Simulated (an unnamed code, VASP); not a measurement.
# Zn11Ge23O57 (glassy 68GeO2-32ZnO (mol %)): VASP beside the unnamed code

Aim: how closely do two programs agree when they are given the same cell, functional and k mesh? Of the first pair: The structure shown is the start of the unnamed-code relaxation below; VASP solves that cell, so the two are compared at the walk's first step.

Calculated with the unnamed code; plane waves, with VASP 6.6.1 beside it; PBE.

## (1) Set-up

The cell holds 91 atoms: 23 Ge, 11 Zn and 57 O. Its edges and angles: a = 11.046 Å, b = 11.046 Å, c = 11.046 Å, α = 90.0°, β = 90.0°, γ = 90.0°. As first built, before any earlier steps moved the atoms or strained the cell (in the runner's words): 91 atoms (23 Ge, 11 Zn, 57 O) placed at random at 4 g/cm^3, melted at 4000 K for 10 ps at fixed volume with the Morse and Coulomb pair potential with partial charges (Pedone, Malavasi, Menziani, Cormack and Segre, J. Phys. Chem. B 110, 11780 (2006)). Quenched from 4000 K to 300 K at 50 K/ps and fixed volume, held 10 ps at zero pressure, then minimised at fixed cell.

## (2) the unnamed code: relaxation, PBE

The unnamed code runs on its default PAW (the set named soft_2) files.

The two programs are compared at the cell with which this relaxation starts, whose forces are those of its first step.

input.yaml reads:

```yaml
crystal:
  lattice:
    - [11.04645, 0.0, 0.0]
    - [0.0, 11.04645, 0.0]
    - [0.0, 0.0, 11.04645]
  atoms:
    - { symbol: Ge, position: [0.59686, 0.01404, 0.08646] }
    - { symbol: Ge, position: [0.5484, 0.54177, 0.29172] }
    - { symbol: Ge, position: [0.02715, 0.6737, 0.7933] }
    - { symbol: Ge, position: [0.33955, 0.97087, 0.46308] }
    - { symbol: Ge, position: [0.54077, 0.74296, 0.75778] }
    - { symbol: Ge, position: [0.37567, 0.4003, 0.09589] }
    - { symbol: Ge, position: [0.93304, 0.25959, 0.05586] }
    - { symbol: Ge, position: [0.88374, 0.86193, 0.4034] }
    - { symbol: Ge, position: [0.01311, 0.56976, 0.32313] }
    - { symbol: Ge, position: [0.81442, 0.06248, 0.88496] }
    - { symbol: Ge, position: [0.43545, 0.51533, 0.57534] }
    - { symbol: Ge, position: [0.10236, 0.49804, 0.03705] }
    - { symbol: Ge, position: [0.79116, 0.37508, 0.27981] }
    - { symbol: Ge, position: [0.53854, 0.23388, 0.65507] }
    - { symbol: Ge, position: [0.77345, 0.37706, 0.74154] }
    - { symbol: Ge, position: [0.72708, 0.75399, 0.16193] }
    - { symbol: Ge, position: [0.97231, 0.14375, 0.3519] }
    - { symbol: Ge, position: [0.26039, 0.18118, 0.27689] }
    - { symbol: Ge, position: [0.01957, 0.20673, 0.65364] }
    - { symbol: Ge, position: [0.76997, 0.62376, 0.90265] }
    - { symbol: Ge, position: [0.15848, 0.7973, 0.27962] }
    - { symbol: Ge, position: [0.31334, 0.97304, 0.05464] }
    - { symbol: Ge, position: [0.13454, 0.47301, 0.5839] }
    - { symbol: Zn, position: [0.63665, 0.83724, 0.4919] }
    - { symbol: Zn, position: [0.50734, 0.17907, 0.91064] }
    - { symbol: Zn, position: [0.782, 0.57091, 0.48851] }
    - { symbol: Zn, position: [0.82282, 0.84627, 0.68186] }
    - { symbol: Zn, position: [0.07555, 0.96321, 0.87402] }
    - { symbol: Zn, position: [0.6064, 0.06323, 0.39596] }
    - { symbol: Zn, position: [0.34378, 0.99276, 0.76875] }
[... 55 atom lines left out ...]
    - { symbol: O, position: [0.02689, 0.72565, 0.3485] }
    - { symbol: O, position: [0.64577, 0.42008, 0.29849] }
    - { symbol: O, position: [0.35562, 0.83297, 0.10206] }
    - { symbol: O, position: [0.83336, 0.3523, 0.13284] }
    - { symbol: O, position: [0.86486, 0.50573, 0.33928] }
    - { symbol: O, position: [0.08668, 0.81297, 0.77583] }
kpoints:
  mp_grid: { grid: [1, 1, 1] }
hamiltonian:
  xc: pbe
scf:
  occupations: { method: fixed }
output:
  forces: true
relax:
  f_tol: 0.03
  max_steps: 200
```

The run is started by

```sh
dft run input.yaml --threads 4 --pin off --max-ram 8192MiB --backend cpu --events-out ev --progress --plain --runs-dir out
```

Numbers of over 12 decimals in the logs are rounded to 6 here.

The program printed:

```text
Engine: dft, aarch64-unknown-linux-gnu
Pseudopotentials: kind: paw
Pseudopotential: Ge, paw, valence charge 14, recommended cutoff 420 eV (normal), Ge.paw
Pseudopotential: Zn, paw, valence charge 12, recommended cutoff 420 eV (normal), Zn.paw
Pseudopotential: O, paw, valence charge 6, recommended cutoff 420 eV (normal), O.paw
Functional definition: PBE
  parameter kappa = 0.804
  parameter beta = 0.066725
  exchange = pbe_x(kappa = kappa, mu = beta*pi^2/3)
  correlation = pbe_c(beta = beta)
Crystal: 91 atoms, lattice volume = 1347.933 Å³
Basis set: ecut = 420 eV, 26193 PW (Γ), exchange–correlation on 150×150×150 points (8 copies of the dense FFT grid, shifted against one another)
Bands: 489, of which v1, the nominal top of the filled ones, is band 398 counted from 1 (397 counted from 0)
Symmetry: 1 space group operations
Space group: P1 (ITA 1), of the structure as read, at distance tolerance 1.1e-4 Å
k-points: 1
Non-local potential: Ge, projectors of the file, l = 0: 2, l = 1: 2, l = 2: 3, l = 3: 1
Non-local potential: Zn, projectors of the file, l = 0: 2, l = 1: 2, l = 2: 3, l = 3: 1
Non-local potential: O, projectors of the file, l = 0: 2, l = 1: 2, l = 2: 1
PAW form: soft (Blöchl's): semilocal exchange-correlation on the pseudo side does not see the compensation charge
PAW one-centre angular grid: Ge, 590 points (default); XC on 64 Gauss nodes
PAW one-centre angular grid: Zn, 590 points (default); XC on 64 Gauss nodes
PAW one-centre angular grid: O, 110 points (default); XC on 64 Gauss nodes
Initial density: superposition of atomic densities (neutral atoms: chi_scale 0, normalization atom), corrected by the library's trained network
Initial wavefunctions: pseudopotential atomic-orbital guess
Functional: x = pbe(κ = 0.804, μ = 0.219515), c = pbe(β = 0.066725)
SCF iter   1: F=—  HF=-167622.817569 eV  |F-HF|=—  |Δ(HF+E_count)|=         —  Δρ=2.50e-3  dr2=8.48e-2  ethr=1.77e-3  ⟨swp⟩=5.0  Hψ=1531  notcnv=0  defer=88
preconditioner: auto → Resta (q_TF=auto, 2.499 Å⁻¹)  ε∞=3.2  [insulator: Δε(μ)=1.491 eV  Ē_g=19.026 eV  n_scr=364 (ndim 8)  ℏωp=28.5 eV  f_vac=0.241  ε∞_Penn≈3.2]
SCF iter   2: F=—  HF=-167622.824628 eV  |F-HF|=—  |Δ(HF+E_count)|=   7.06e-3  Δρ=1.33e-3  dr2=1.78e-2  ethr=1.07e-5  ⟨swp⟩=2.0  Hψ=816  notcnv=0  defer=89
SCF iter   3: F=—  HF=-167622.825642 eV  |F-HF|=—  |Δ(HF+E_count)|=   1.01e-3  Δρ=5.60e-4  dr2=5.31e-3  ethr=2.24e-6  ⟨swp⟩=2.0  Hψ=670  notcnv=0  defer=89
SCF iter   4: F=—  HF=-167622.826153 eV  |F-HF|=—  |Δ(HF+E_count)|=   5.11e-4  Δρ=1.65e-4  dr2=4.31e-4  ethr=6.67e-7  ⟨swp⟩=2.0  Hψ=644  notcnv=0  defer=89
SCF iter   5: F=—  HF=-167622.826259 eV  |F-HF|=—  |Δ(HF+E_count)|=   1.06e-4  Δρ=1.06e-4  dr2=1.41e-4  ethr=5.42e-8  ⟨swp⟩=2.0  Hψ=660  notcnv=0  defer=89
SCF iter   6: F=-167622.826268 eV  HF=-167622.826266 eV  |F-HF|=2.38e-6  |Δ(HF+E_count)|=   6.97e-6  Δρ=2.93e-5  dr2=1.21e-5  ethr=2.83e-9  ⟨swp⟩=2.0  Hψ=1573  notcnv=0
SCF 1 converged in 6 iterations: F = -167622.826268 eV  dr2 = 1.21e-5
  greatest PAW one-centre occupation: 0.999 electrons in one spin orbital (limit 2), on the Ge atom at site 7 (counted from 0), in its partial waves of l = 2
relax step   1: F+E_penalty+E_count = -167622.82626812 eV  Δ(F+E_penalty+E_count) = +0.000e0 eV  max|allowed force component| = 2.601e0 eV/Å  Δτ_max = 0.0000 Å  (6 SCF iters, dr2 threshold 2.25e-5 eV, accepted)
Initial density: handed on by an earlier stage of this run
Initial wavefunctions: those handed on with the density
iter 1 solved again at ethr=1.21e-4 eV; its pass at ethr=3.10e-3 eV (dr2=9.64e-1 eV) is discarded
SCF iter   1: F=—  HF=-167627.007482 eV  |F-HF|=—  |Δ(HF+E_count)|=         —  Δρ=1.36e-2  dr2=9.66e-1  ethr=1.21e-4  ⟨swp⟩=1.0  Hψ=1441  notcnv=0  defer=88
preconditioner: auto → Resta (q_TF=auto, 2.499 Å⁻¹)  ε∞=3.3  [insulator: Δε(μ)=1.486 eV  Ē_g=18.923 eV  n_scr=364 (ndim 8)  ℏωp=28.5 eV  f_vac=0.237  ε∞_Penn≈3.3]
SCF iter   2: F=—  HF=-167626.768489 eV  |F-HF|=—  |Δ(HF+E_count)|=   2.39e-1  Δρ=6.22e-3  dr2=1.85e-1  ethr=1.21e-4  ⟨swp⟩=2.0  Hψ=655  notcnv=0  defer=89
SCF iter   3: F=—  HF=-167626.744089 eV  |F-HF|=—  |Δ(HF+E_count)|=   2.44e-2  Δρ=2.07e-3  dr2=3.30e-2  ethr=2.33e-5  ⟨swp⟩=2.0  Hψ=729  notcnv=0  defer=89
SCF iter   4: F=—  HF=-167626.739072 eV  |F-HF|=—  |Δ(HF+E_count)|=   5.02e-3  Δρ=5.68e-4  dr2=3.81e-3  ethr=4.15e-6  ⟨swp⟩=2.0  Hψ=841  notcnv=0  defer=89
SCF iter   5: F=—  HF=-167626.739367 eV  |F-HF|=—  |Δ(HF+E_count)|=   2.95e-4  Δρ=3.00e-4  dr2=1.08e-3  ethr=4.78e-7  ⟨swp⟩=2.0  Hψ=692  notcnv=0  defer=89
SCF iter   6: F=—  HF=-167626.739198 eV  |F-HF|=—  |Δ(HF+E_count)|=   1.69e-4  Δρ=7.09e-5  dr2=7.51e-5  ethr=1.35e-7  ⟨swp⟩=2.0  Hψ=653  notcnv=0  defer=89
SCF iter   7: F=-167626.739234 eV  HF=-167626.739228 eV  |F-HF|=5.72e-6  |Δ(HF+E_count)|=   2.96e-5  Δρ=4.22e-5  dr2=2.30e-5  ethr=9.44e-9  ⟨swp⟩=3.0  Hψ=1289  notcnv=0
[...]
atom  71  O     -0.01171291    -0.00144190    -0.00032838
  atom  72  O      0.00571034    -0.00021799    -0.00309115
  atom  73  O      0.00351249    -0.00017652     0.00365442
  atom  74  O      0.00601322     0.00063882     0.00155774
  atom  75  O     -0.00071770     0.00099989    -0.00068252
  atom  76  O     -0.00142435    -0.00327381     0.00163158
  atom  77  O      0.00744391    -0.00094930     0.00852099
  atom  78  O      0.00280295    -0.00500355     0.00483148
  atom  79  O      0.00019439    -0.00096860    -0.00095906
  atom  80  O     -0.00421132    -0.00142595    -0.00835893
  atom  81  O      0.00230947     0.00150976    -0.00411476
  atom  82  O     -0.00410664     0.00221327     0.00272804
  atom  83  O      0.00503992    -0.00822732    -0.00031864
  atom  84  O     -0.00023511    -0.00466980    -0.00514620
  atom  85  O      0.00149639    -0.00013296    -0.00328992
  atom  86  O     -0.00460587    -0.00696310     0.00165056
  atom  87  O     -0.00748437     0.00265726     0.00165462
  atom  88  O      0.00037280    -0.00409744     0.00248052
  atom  89  O     -0.00009735     0.00148150    -0.00077237
  atom  90  O      0.00258580    -0.00143360    -0.00571155
  atom  91  O      0.00149012     0.00833649     0.00302792
  max |Σ_I F_I| component: 1.97e-5 eV/Å
--- Relaxed structure (12 steps of the walk, 12 accepted, 0 SCFs on fresh bases) ---
  F+E_penalty+E_count = -167630.95263163 eV   max|allowed force component| = 2.120e-2 eV/Å
  atoms:
    - { symbol: Ge, position: [0.589660, -0.00420117, 0.094818] }
    - { symbol: Ge, position: [0.561667, 0.536908, 0.301490] }
    - { symbol: Ge, position: [0.030950, 0.675312, 0.787652] }
    - { symbol: Ge, position: [0.339681, 0.964437, 0.459238] }
    - { symbol: Ge, position: [0.541887, 0.719274, 0.756029] }
    - { symbol: Ge, position: [0.383810, 0.387444, 0.108084] }
    - { symbol: Ge, position: [0.932375, 0.268604, 0.056686] }
    - { symbol: Ge, position: [0.873901, 0.872861, 0.405076] }
    - { symbol: Ge, position: [0.053021, 0.586709, 0.307119] }
    - { symbol: Ge, position: [0.808658, 0.063498, 0.896638] }
    - { symbol: Ge, position: [0.430468, 0.500326, 0.577597] }
    - { symbol: Ge, position: [0.111043, 0.487689, 0.027454] }
    - { symbol: Ge, position: [0.818744, 0.397690, 0.278470] }
    - { symbol: Ge, position: [0.533045, 0.231967, 0.655292] }
    - { symbol: Ge, position: [0.767216, 0.388480, 0.726464] }
    - { symbol: Ge, position: [0.722928, 0.749809, 0.159818] }
    - { symbol: Ge, position: [0.978549, 0.156793, 0.345677] }
    - { symbol: Ge, position: [0.265125, 0.177742, 0.279266] }
    - { symbol: Ge, position: [0.019074, 0.213393, 0.649963] }
    - { symbol: Ge, position: [0.768003, 0.617812, 0.904908] }
    - { symbol: Ge, position: [0.169816, 0.810566, 0.257507] }
    - { symbol: Ge, position: [0.286621, 0.961586, 0.066486] }
    - { symbol: Ge, position: [0.134929, 0.483226, 0.579901] }
    - { symbol: Zn, position: [0.629903, 0.827702, 0.496097] }
    - { symbol: Zn, position: [0.492832, 0.168614, 0.922024] }
    - { symbol: Zn, position: [0.822238, 0.587431, 0.503055] }
    - { symbol: Zn, position: [0.823126, 0.847628, 0.685992] }
    - { symbol: Zn, position: [0.070822, 0.967443, 0.874188] }
    - { symbol: Zn, position: [0.593345, 0.064878, 0.389897] }
    - { symbol: Zn, position: [0.359238, 0.966538, 0.766571] }
    - { symbol: Zn, position: [0.097620, 0.937776, 0.612582] }
    - { symbol: Zn, position: [0.787246, 0.103734, 0.580856] }
    - { symbol: Zn, position: [0.343862, 0.654153, 0.135510] }
    - { symbol: Zn, position: [0.952343, 0.963221, 0.143744] }
    - { symbol: O, position: [0.948508, 0.867974, 0.556673] }
    - { symbol: O, position: [0.870260, 0.709785, 0.811502] }
    - { symbol: O, position: [0.454131, 0.130961, 0.754734] }
    - { symbol: O, position: [0.617038, 0.080274, 0.221738] }
    - { symbol: O, position: [0.965646, 0.154493, 0.165108] }
    - { symbol: O, position: [0.364001, 0.110355, 0.387738] }
    - { symbol: O, position: [0.617708, 0.662408, 0.888457] }
    - { symbol: O, position: [0.747370, 0.974042, 0.455319] }
    - { symbol: O, position: [0.488903, 0.913148, 0.441658] }
    - { symbol: O, position: [0.634034, 0.302971, 0.761514] }
    - { symbol: O, position: [0.463082, 0.521274, 0.170904] }
    - { symbol: O, position: [0.967103, 0.133732, 0.517266] }
    - { symbol: O, position: [0.026275, 0.578217, 0.656866] }
    - { symbol: O, position: [0.125885, 0.333274, 0.637697] }
    - { symbol: O, position: [0.861733, 0.269893, 0.363428] }
    - { symbol: O, position: [0.064689, 0.339306, -0.00910286] }
    - { symbol: O, position: [0.867013, 0.211119, 0.923037] }
    - { symbol: O, position: [0.105635, 0.487545, 0.424048] }
    - { symbol: O, position: [0.330426, 0.321053, 0.242935] }
    - { symbol: O, position: [0.968759, 0.993598, 0.327918] }
    - { symbol: O, position: [0.653702, 0.792366, 0.666391] }
    - { symbol: O, position: [0.779697, 0.741386, 0.447879] }
    - { symbol: O, position: [0.824147, 0.851569, 0.229592] }
    - { symbol: O, position: [0.215748, 0.894483, 0.385890] }
[...]
- { symbol: O, position: [0.243341, 0.098266, 0.144299] }
    - { symbol: O, position: [0.071595, 0.087939, 0.732207] }
    - { symbol: O, position: [0.023441, 0.748024, 0.329798] }
    - { symbol: O, position: [0.660769, 0.413791, 0.312638] }
    - { symbol: O, position: [0.332757, 0.829325, 0.155755] }
    - { symbol: O, position: [0.827198, 0.372492, 0.120696] }
    - { symbol: O, position: [0.886011, 0.533483, 0.338626] }
    - { symbol: O, position: [0.090880, 0.818972, 0.765729] }
```

The job ended after 2.7 min (4 threads of Arm Neoverse V2, shared host; peak memory 1.9 GiB).

## (3) VASP: single point, PBE, start cell, pair 1

The same cell, functional and mesh now go to VASP, with its own data sets.

Lines of VASP's logs that name or quote its potential files are left out.

INCAR reads:

```
SYSTEM = Zn11Ge23O57
PREC = Accurate
ENCUT = 520
EDIFF = 1E-06
NELM = 120
ISMEAR = 0
SIGMA = 0.01
LREAL = Auto
ALGO = Normal
GGA = PE
NBANDS = 464
LORBIT = 11
LWAVE = .FALSE.
LCHARG = .FALSE.
ISIF = 2
LASPH = .TRUE.
GGA_COMPAT = .FALSE.
EFERMI = MIDGAP
NCORE = 2
```

POSCAR reads:

```
Zn11Ge23O57
1.0
   11.0464500000      0.0000000000      0.0000000000
    0.0000000000     11.0464500000      0.0000000000
    0.0000000000      0.0000000000     11.0464500000
Ge Zn O
23 11 57
Direct
    0.5968614351      0.0140407099      0.0864621666
    0.5484024279      0.5417668120      0.2917226801
    0.0271489936      0.6737006006      0.7932955836
    0.3395479996      0.9708729954      0.4630808993
    0.5407710169      0.7429626713      0.7577819118
    0.3756682011      0.4003005490      0.0958860086
    0.9330418370      0.2595856587      0.0558641011
    0.8837409303      0.8619330192      0.4033965663
    0.0131082837      0.5697577050      0.3231264343
    0.8144154909      0.0624816117      0.8849630424
    0.4354521136      0.5153329803      0.5753432098
    0.1023586763      0.4980423575      0.0370526278
    0.7911591507      0.3750797768      0.2798093505
    0.5385440571      0.2338760416      0.6550701809
    0.7734521045      0.3770623141      0.7415414002
    0.7270842669      0.7539888380      0.1619343771
    0.9723123718      0.1437475388      0.3518958579
    0.2603913474      0.1811803792      0.2768943869
    0.0195718987      0.2067270481      0.6536398571
    0.7699668219      0.6237569536      0.9026519832
    0.1584762526      0.7972968691      0.2796192442
    0.3133404850      0.9730365864      0.0546419891
    0.1345409611      0.4730116915      0.5838979944
    0.6366479729      0.8372373025      0.4918955864
    0.5073394620      0.1790711043      0.9106364488
    0.7819978364      0.5709073956      0.4885098833
    0.8228163799      0.8462718792      0.6818570672
    0.0755536847      0.9632144264      0.8740183498
    0.6064029620      0.0632329844      0.3959643143
    0.3437756021      0.9927623807      0.7687537625
[... 55 atom lines left out ...]
    0.0268864658      0.7256539431      0.3485011022
    0.6457730764      0.4200806594      0.2984940863
    0.3556165103      0.8329734892      0.1020599378
    0.8333627546      0.3523032286      0.1328390569
    0.8648570355      0.5057280846      0.3392764191
    0.0866794309      0.8129670618      0.7758329599
```

KPOINTS reads:

```
Automatic mesh
0
Gamma
1 1 1
0 0 0
```

PAW data sets: Ge_d, Zn and O (PBE family, release 64).

The run is started by

```sh
mpirun -np 8 vasp_gam
```

The program printed:

```text
[banner, memory and clock lines left out]
running    8 mpi-ranks, on    1 nodes
[...]
LDA part: xc-table for (Slater+PW92), standard interpolation
 POSCAR, INCAR and KPOINTS ok, starting setup
[...]
entering main loop
       N       E                     dE             d eps       ncg     rms          rms(c)
DAV:   1     0.249628027469E+05    0.24963E+05   -0.27186E+05  1080   0.435E+03
DAV:   2     0.582542063456E+04   -0.19137E+05   -0.18021E+05   928   0.121E+03
DAV:   3     0.322563250280E+03   -0.55029E+04   -0.51523E+04   976   0.405E+02
DAV:   4    -0.566396450165E+03   -0.88896E+03   -0.86992E+03  1032   0.183E+02
[...]
DAV:  20    -0.526156699761E+03   -0.11203E-05   -0.37151E-05  1088   0.192E-02    0.989E-03
DAV:  21    -0.526156698566E+03    0.11952E-05   -0.11004E-05  1152   0.161E-02    0.496E-03
DAV:  22    -0.526156698680E+03   -0.11409E-06   -0.38450E-06   744   0.874E-03
   1 F= -.52615670E+03 E0= -.52615670E+03  d E =0.000000E+00
```

Parts of OUTCAR (step 3):

```text
  FREE ENERGIE OF THE ION-ELECTRON SYSTEM (eV)
  ---------------------------------------------------
  free  energy   TOTEN  =      -526.1566986803 eV

  energy  without entropy=     -526.1566986803  energy(sigma->0) =     -526.15669868
```

The run ends at a pressure of 6.34 GPa, with forces up to 2.7 eV/Å.

(Part 1 of 2 ends here.)

[Lines on the potential files, build, host, timing and source positions are cut from VASP's logs without a mark.]

[Logs are printed without paths, hosts, clocks, repeated set-up lines and the standing remarks that a program may print on its own settings, such as how far it seeks lower states.]

[Hosts, paths, dates, database ids (printed as entryN), source tags and the programs' standing remarks are cut or masked in the printed files.]

[VASP runs that did not converge can be left out without a line of their own.]
